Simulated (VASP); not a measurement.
# LaS: cell size against the level of theory

How close do the usual functionals, with and without dispersion, come to the cell of LaS? The levels: LDA, PBEsol, r2SCAN, r2SCAN + rVV10, optB88-vdW, BLYP + D3(BJ), SCAN and rev-vdW-DF2. LASPH is on for some levels and off for others; the table marks which. The start is a cell from a database of measured crystal structures.

Calculated with VASP 6.6.1; LDA; plane waves and PAW (La, S), in the first sound run; inputs show where later runs differ.

The experiments to compare with:

For LaS, NaCl type (B1) (LaS powder), “Elastic constants and high-pressure structural transitions in lanthanum monochalcogenides from experiment and theory” (2007, arxiv:cond-mat/0701778) gives, by synchrotron x-ray diffraction: lattice constant a (cubic lattice constant at ambient pressure) 5.852 Å.

### 1. The structure

Before any relaxation, the start is as follows. Symmetry: Fm-3m, No. 225, cubic system. The conventional cell has a = 5.854 Å, b = 5.854 Å, c = 5.854 Å, α = 90.00°, β = 90.00°, γ = 90.00°. Nearest to La lie 6 S at 2.93 Å. Nearest to S lie 6 La at 2.93 Å. Farther neighbours and most contacts between anions are not listed.

### 2. Relaxation with LDA

The start need not lie at this functional's minimum. ISIF = 3 frees volume, shape and positions, and EDIFFG sets the threshold on forces and stress at which the search stops. LDA, the lowest rung, knows the local density alone.

The input, INCAR:

```
SYSTEM = LaS
PREC = Accurate
ENCUT = 520
EDIFF = 1E-06
NELM = 100
ISMEAR = -1
SIGMA = 0.05
LREAL = .FALSE.
ALGO = Normal
GGA = CA
NBANDS = 14
LORBIT = 11
LWAVE = .FALSE.
LCHARG = .FALSE.
KPAR = 2
IBRION = 2
NSW = 60
ISIF = 3
EDIFFG = -0.01
```

The input, POSCAR:

```
LaS
1.0
    0.0000000000      2.9270000000      2.9270000000
    2.9270000000      0.0000000000      2.9270000000
    2.9270000000      2.9270000000      0.0000000000
La S
1 1
Direct
    0.0000000000      0.0000000000      0.0000000000
    0.5000000000      0.5000000000      0.5000000000
```

The input, KPOINTS:

```
Automatic mesh
0
Gamma
8 8 8
0 0 0
```

Potentials, in the order of the species: La and S (PBE family, release 64).

The run is started by

```console
> mpirun -np 2 vasp_std
```

What it wrote:

```text
[banner, memory and clock lines left out]
running    2 mpi-ranks, on    1 nodes
 distrk:  each k-point on    1 cores,    2 groups
 distr:  one band on    1 cores,    1 groups

 POSCAR found type information on POSCAR LaS
 POSCAR found :  2 types and       2 ions
|                                                                             |
|               ----> ADVICE to this user running VASP <----                  |
|                                                                             |
|     You enforced a specific xc type in the INCAR file but a different       |
|     [... a line on the potential file left out ...]
|     I HOPE YOU KNOW WHAT YOU ARE DOING!                                     |
|                                                                             |

 LDA part: xc-table for (Slater(with rela. corr.)+CA(PZ))
 , standard interpolation
 POSCAR, INCAR and KPOINTS ok, starting setup
 FFT: planning ... GRIDC
 FFT: planning ... GRID_SOFT
 FFT: planning ... GRID
 WAVECAR not read
 entering main loop
       N       E                     dE             d eps       ncg     rms          rms(c)
DAV:   1     0.142926841276E+03    0.14293E+03   -0.60354E+03   820   0.156E+03
DAV:   2     0.107736819620E+01   -0.14185E+03   -0.13402E+03  1074   0.229E+02
DAV:   3    -0.140312441913E+02   -0.15109E+02   -0.14709E+02  1228   0.112E+02
DAV:   4    -0.149774182758E+02   -0.94617E+00   -0.81309E+00  1440   0.217E+01
DAV:   5    -0.150201053177E+02   -0.42687E-01   -0.42592E-01  1288   0.404E+00    0.395E+00
DAV:   6    -0.148502686750E+02    0.16984E+00   -0.51646E-01  1234   0.338E+00    0.271E+00
DAV:   7    -0.148312642684E+02    0.19004E-01   -0.94216E-02  1524   0.205E+00    0.128E+00
DAV:   8    -0.148280694788E+02    0.31948E-02   -0.17202E-02  1372   0.116E+00    0.209E-01
DAV:   9    -0.148274151370E+02    0.65434E-03   -0.37978E-03  1378   0.522E-01    0.976E-02
DAV:  10    -0.148273993644E+02    0.15773E-04   -0.41777E-04  1400   0.177E-01    0.283E-02
DAV:  11    -0.148274000138E+02   -0.64933E-06   -0.44565E-05  1368   0.670E-02    0.145E-02
DAV:  12    -0.148273992367E+02    0.77702E-06   -0.77640E-06  1314   0.278E-02
   1 F= -.14827399E+02 E0= -.14822044E+02  d E =-.148274E+02
 curvature:   0.00 expect dE= 0.000E+00 dE for cont linesearch  0.000E+00
 trial: gam= 0.00000 g(F)=  0.930E-66 g(S)=  0.941E-01 ort = 0.000E+00 (trialstep = 0.100E+01)
 search vector abs. value=  0.941E-01
 bond charge predicted
       N       E                     dE             d eps       ncg     rms          rms(c)
DAV:   1    -0.154078679297E+02   -0.58047E+00   -0.18054E+01  1082   0.424E+01    0.504E+00
DAV:   2    -0.149507558206E+02    0.45711E+00   -0.12488E+00  1286   0.165E+01    0.184E+00
DAV:   3    -0.148226949195E+02    0.12806E+00   -0.61395E-01  1382   0.745E+00    0.969E-01
DAV:   4    -0.148254260183E+02   -0.27311E-02   -0.46049E-02  1362   0.231E+00    0.361E-01
DAV:   5    -0.148257443796E+02   -0.31836E-03   -0.51693E-03  1494   0.585E-01    0.233E-01
DAV:   6    -0.148261724978E+02   -0.42812E-03   -0.21548E-03  1510   0.260E-01    0.686E-02
DAV:   7    -0.148261042163E+02    0.68282E-04   -0.26868E-04  1196   0.115E-01    0.627E-02
DAV:   8    -0.148261063528E+02   -0.21366E-05   -0.51394E-05  1484   0.718E-02    0.271E-02
DAV:   9    -0.148261053394E+02    0.10135E-05   -0.30845E-06  1132   0.117E-02    0.156E-02
DAV:  10    -0.148261051052E+02    0.23412E-06   -0.33748E-06  1030   0.968E-03
   2 F= -.14826105E+02 E0= -.14821034E+02  d E =0.129413E-02
 trial-energy change:    0.001294  1 .order    0.004678   -0.094081    0.103437
 step:   0.5020(harm=  0.4763)  dis= 0.00000  next Energy=   -14.851442 (dE=-0.240E-01)
 bond charge predicted
       N       E                     dE             d eps       ncg     rms          rms(c)
DAV:   1    -0.150017538149E+02   -0.17565E+00   -0.44199E+00  1034   0.198E+01    0.236E+00
DAV:   2    -0.148765593312E+02    0.12519E+00   -0.57318E-01  1376   0.967E+00    0.816E-01
DAV:   3    -0.148517941375E+02    0.24765E-01   -0.90875E-02  1366   0.241E+00    0.228E-01
DAV:   4    -0.148516886679E+02    0.10547E-03   -0.49723E-03  1442   0.427E-01    0.201E-01
DAV:   5    -0.148517203852E+02   -0.31717E-04   -0.41750E-04  1298   0.134E-01    0.109E-01
DAV:   6    -0.148517821234E+02   -0.61738E-04   -0.45027E-04  1480   0.159E-01    0.228E-02
DAV:   7    -0.148517811775E+02    0.94585E-06   -0.10007E-05  1146   0.232E-02    0.958E-03
DAV:   8    -0.148517797743E+02    0.14033E-05   -0.14124E-06   980   0.138E-02    0.205E-03
DAV:   9    -0.148517797763E+02   -0.20145E-08   -0.51581E-07   658   0.890E-03
   3 F= -.14851780E+02 E0= -.14846577E+02  d E =-.243805E-01
 curvature:  -0.24 expect dE=-0.200E-05 dE for cont linesearch -0.200E-05
 trial: gam=-0.00937 g(F)=  0.597E-61 g(S)=  0.843E-05 ort = 0.890E-03 (trialstep = 0.900E+00)
 search vector abs. value=  0.855E-09
 reached required accuracy - stopping structural energy minimisation
```

Run time: 23 s. Hardware: 2 MPI ranks of Intel Xeon Platinum 8375C at 2.90GHz (Ice Lake), shared host; peak memory 0.33 GiB; 44 s of CPU time.

Lines that name or quote the potential files are left out of all logs, and their timing lines are given in words.

OUTCAR, selected parts (step 2):

```text
ion  position               nearest neighbor table
   1  0.000  0.000  0.000-   2 2.93   2 2.93   2 2.93   2 2.93   2 2.93   2 2.93
   2  0.500  0.500  0.500-   1 2.93   1 2.93   1 2.93   1 2.93   1 2.93   1 2.93

  LATTYP: Found a face centered cubic cell.
 ALAT       =     5.8540000000

 Subroutine GETGRP returns: Found 48 space group operations
 (whereof 48 operations were pure point group operations)

The static configuration has the point symmetry O_h .

 Found     29 irreducible k-points:

   k-points           NKPTS =     29   k-points in BZ     NKDIM =     29   number of bands    NBANDS=     14

   dimension x,y,z NGX =    32 NGY =   32 NGZ =   32
   dimension x,y,z NGXF=    64 NGYF=   64 NGZF=   64

   ENCUT  =  520.0 eV  38.22 Ry    6.18 a.u.   7.70  7.70  7.70*2*pi/ulx,y,z

   NELECT =      17.0000    total number of electrons

 k-points in reciprocal lattice and weights: Automatic mesh
   0.00000000  0.00000000  0.00000000       0.002
   0.12500000  0.00000000  0.00000000       0.016
   0.25000000  0.00000000  0.00000000       0.016
   0.37500000  0.00000000  0.00000000       0.016
   0.50000000  0.00000000  0.00000000       0.008
   0.12500000  0.12500000  0.00000000       0.012
   0.25000000  0.12500000  0.00000000       0.047
   0.37500000  0.12500000  0.00000000       0.047
   0.50000000  0.12500000  0.00000000       0.047
[...]
-0.37500000  0.50000000  0.12500000       0.023
  -0.25000000  0.50000000  0.25000000       0.012

 average (electrostatic) potential at core
       1 -94.8391       2 -83.1337

 E-fermi :   9.0275

 k-point     1 :       0.0000    0.0000    0.0000
  band No.  band energies     occupation
    ...
      4      -7.2472      2.00000
      5      -4.7920      2.00000
      6       5.8508      2.00000
      7       5.8508      2.00000
      8       5.8508      2.00000
      9       9.2130      0.04782
     10       9.2130      0.04782
     11       9.2130      0.04782
     12      10.2612      0.00000
     13      10.2612      0.00000
    ...

 k-point     2 :       0.1250    0.0000    0.0000
  band No.  band energies     occupation
    ...
      4      -7.2571      2.00000
      5      -4.4448      2.00000
      6       5.3191      2.00000
      7       5.5149      2.00000
      8       5.5149      2.00000
      9       9.1588      0.13492
     10       9.4474      0.00045
     11       9.4474      0.00045
     12      10.6204      0.00000
     13      10.6204      0.00000
    ...

 k-point     3 :       0.2500    0.0000    0.0000
  band No.  band energies     occupation
    ...
      4      -7.2808      2.00000
      5      -3.7875      2.00000
      6       4.3268      2.00000
      7       4.8966      2.00000
      8       4.8966      2.00000
      9       9.3228      0.00543
     10      10.0229      0.00000
     11      10.0229      0.00000
     12      10.9731      0.00000
     13      10.9731      0.00000
    ...

  Total       -0.0107903     -0.0107903     -0.0107903     -0.0000000     -0.0000000      0.0000000
  in kB       -0.3593843     -0.3593843     -0.3593843     -0.0000000     -0.0000000      0.0000000
  external PRESSURE =      -0.3593843 kB  Pullay stress =       0.0000000 kB

  energy-cutoff  :      520.00
  volume of cell :       48.10
      direct lattice vectors                 reciprocal lattice vectors
     0.000000000  2.886586299  2.886586299    -0.173214984  0.173214984  0.173214984
     2.886586299 -0.000000000  2.886586299     0.173214984 -0.173214984  0.173214984
     2.886586299  2.886586299 -0.000000000     0.173214984  0.173214984 -0.173214984

 POSITION                                       TOTAL-FORCE (eV/Angst)
 -----------------------------------------------------------------------------------
      0.00000      0.00000      0.00000         0.000000      0.000000      0.000000
      2.88659      2.88659      2.88659         0.000000      0.000000     -0.000000
 -----------------------------------------------------------------------------------
    total drift:                                0.000000     -0.000000     -0.000000

  FREE ENERGIE OF THE ION-ELECTRON SYSTEM (eV)
  ---------------------------------------------------
  free  energy   TOTEN  =       -14.8517797763 eV

  energy  without entropy=      -14.8413745898  energy(sigma->0) =      -14.84657718

 reached required accuracy - stopping structural energy minimisation

 total charge
# of ion       s       p       d       f       tot
--------------------------------------------------
    1        2.034   5.623   0.775   0.192   8.624
    2        1.315   2.422   0.000   0.000   3.737
--------------------------------------------------
tot          3.350   8.045   0.775   0.192  12.362

[... 3 further parts left out ...]
```

CONTCAR:

```
LaS
   1.00000000000000
     0.0000000000000000    2.8865862989060052    2.8865862989060052
     2.8865862989060052   -0.0000000000000000    2.8865862989060052
     2.8865862989060052    2.8865862989060052   -0.0000000000000000
  La              S
     1     1
Direct
     0.0000000000000000    0.0000000000000000    0.0000000000000000
     0.5000000000000000    0.5000000000000000    0.5000000000000000
```

This run has no spin polarisation. Its electron count is odd, so without a moment it is a metal by construction. The k-mesh is coarse for a metal. The PAW data sets were made with PBE, though LDA sets exist; this is a small mismatch. The run keeps the 48 symmetry operations of its start, so it cannot find a distortion of lower symmetry.

Step by step:

```tsv
step	energy less that of the first step (eV)	largest force (eV/Å)	pressure (GPa)	volume (Å³)
1	0.0000	0.0000	-3.64	50.15
2	0.0013	0.0000	4.35	46.13
3	-0.0244	0.0000	-0.04	48.10
```

```tsv
conventional cell, symmetrised	before	after	change
a (Å)	5.854	5.773	-1.4 %
b (Å)	5.854	5.773	-1.4 %
c (Å)	5.854	5.773	-1.4 %
volume (Å³/atom)	25.08	24.05	-4.1 %
```

The relaxed structure:

```xyz
2
Lattice="0.0000 2.8866 2.8866 2.8866 0.0000 2.8866 2.8866 2.8866 0.0000" Properties=species:S:1:pos:R:3 pbc="T T T"
La    0.0000    0.0000    0.0000
S     2.8866    2.8866    2.8866
```

Numbers from this step:

```
electrons                       : 17
bands                           : 14
irreducible k-points            : 29
symmetry operations             : 48
free energy (TOTEN)             : -14.85 eV
energy at zero smearing         : -14.85 eV
Fermi energy                    : 9.027 eV
pressure                        : -0.03594 GPa
metallic                        : yes
SCF cycles over all ionic steps : 31
```

It ends with forces that vanish by symmetry and a pressure of -0.04 GPa. The volume lies -4.1 % from that of the database's start, which holds the thermal and zero-point expansion of its experiment. LDA is known to overbind. The conventional cell has a = 5.773 Å.

(Continued in part 2 of 3.)

[Lines on the potential files, build, host, timing and source positions are cut from VASP's logs without a mark.]

[Logs are printed without paths, hosts, clocks, repeated set-up lines and the standing remarks that a program may print on its own settings, such as how far it seeks lower states.]

[Hosts, paths, dates, database ids (printed as entryN), source tags and the programs' standing remarks are cut or masked in the printed files.]

[A measured line is paired with the nearest computed mode of its activity, which favours agreement.]

[In band tables of VASP the shares of atoms and orbitals are scaled to a sum of 1 inside the atoms' spheres.]
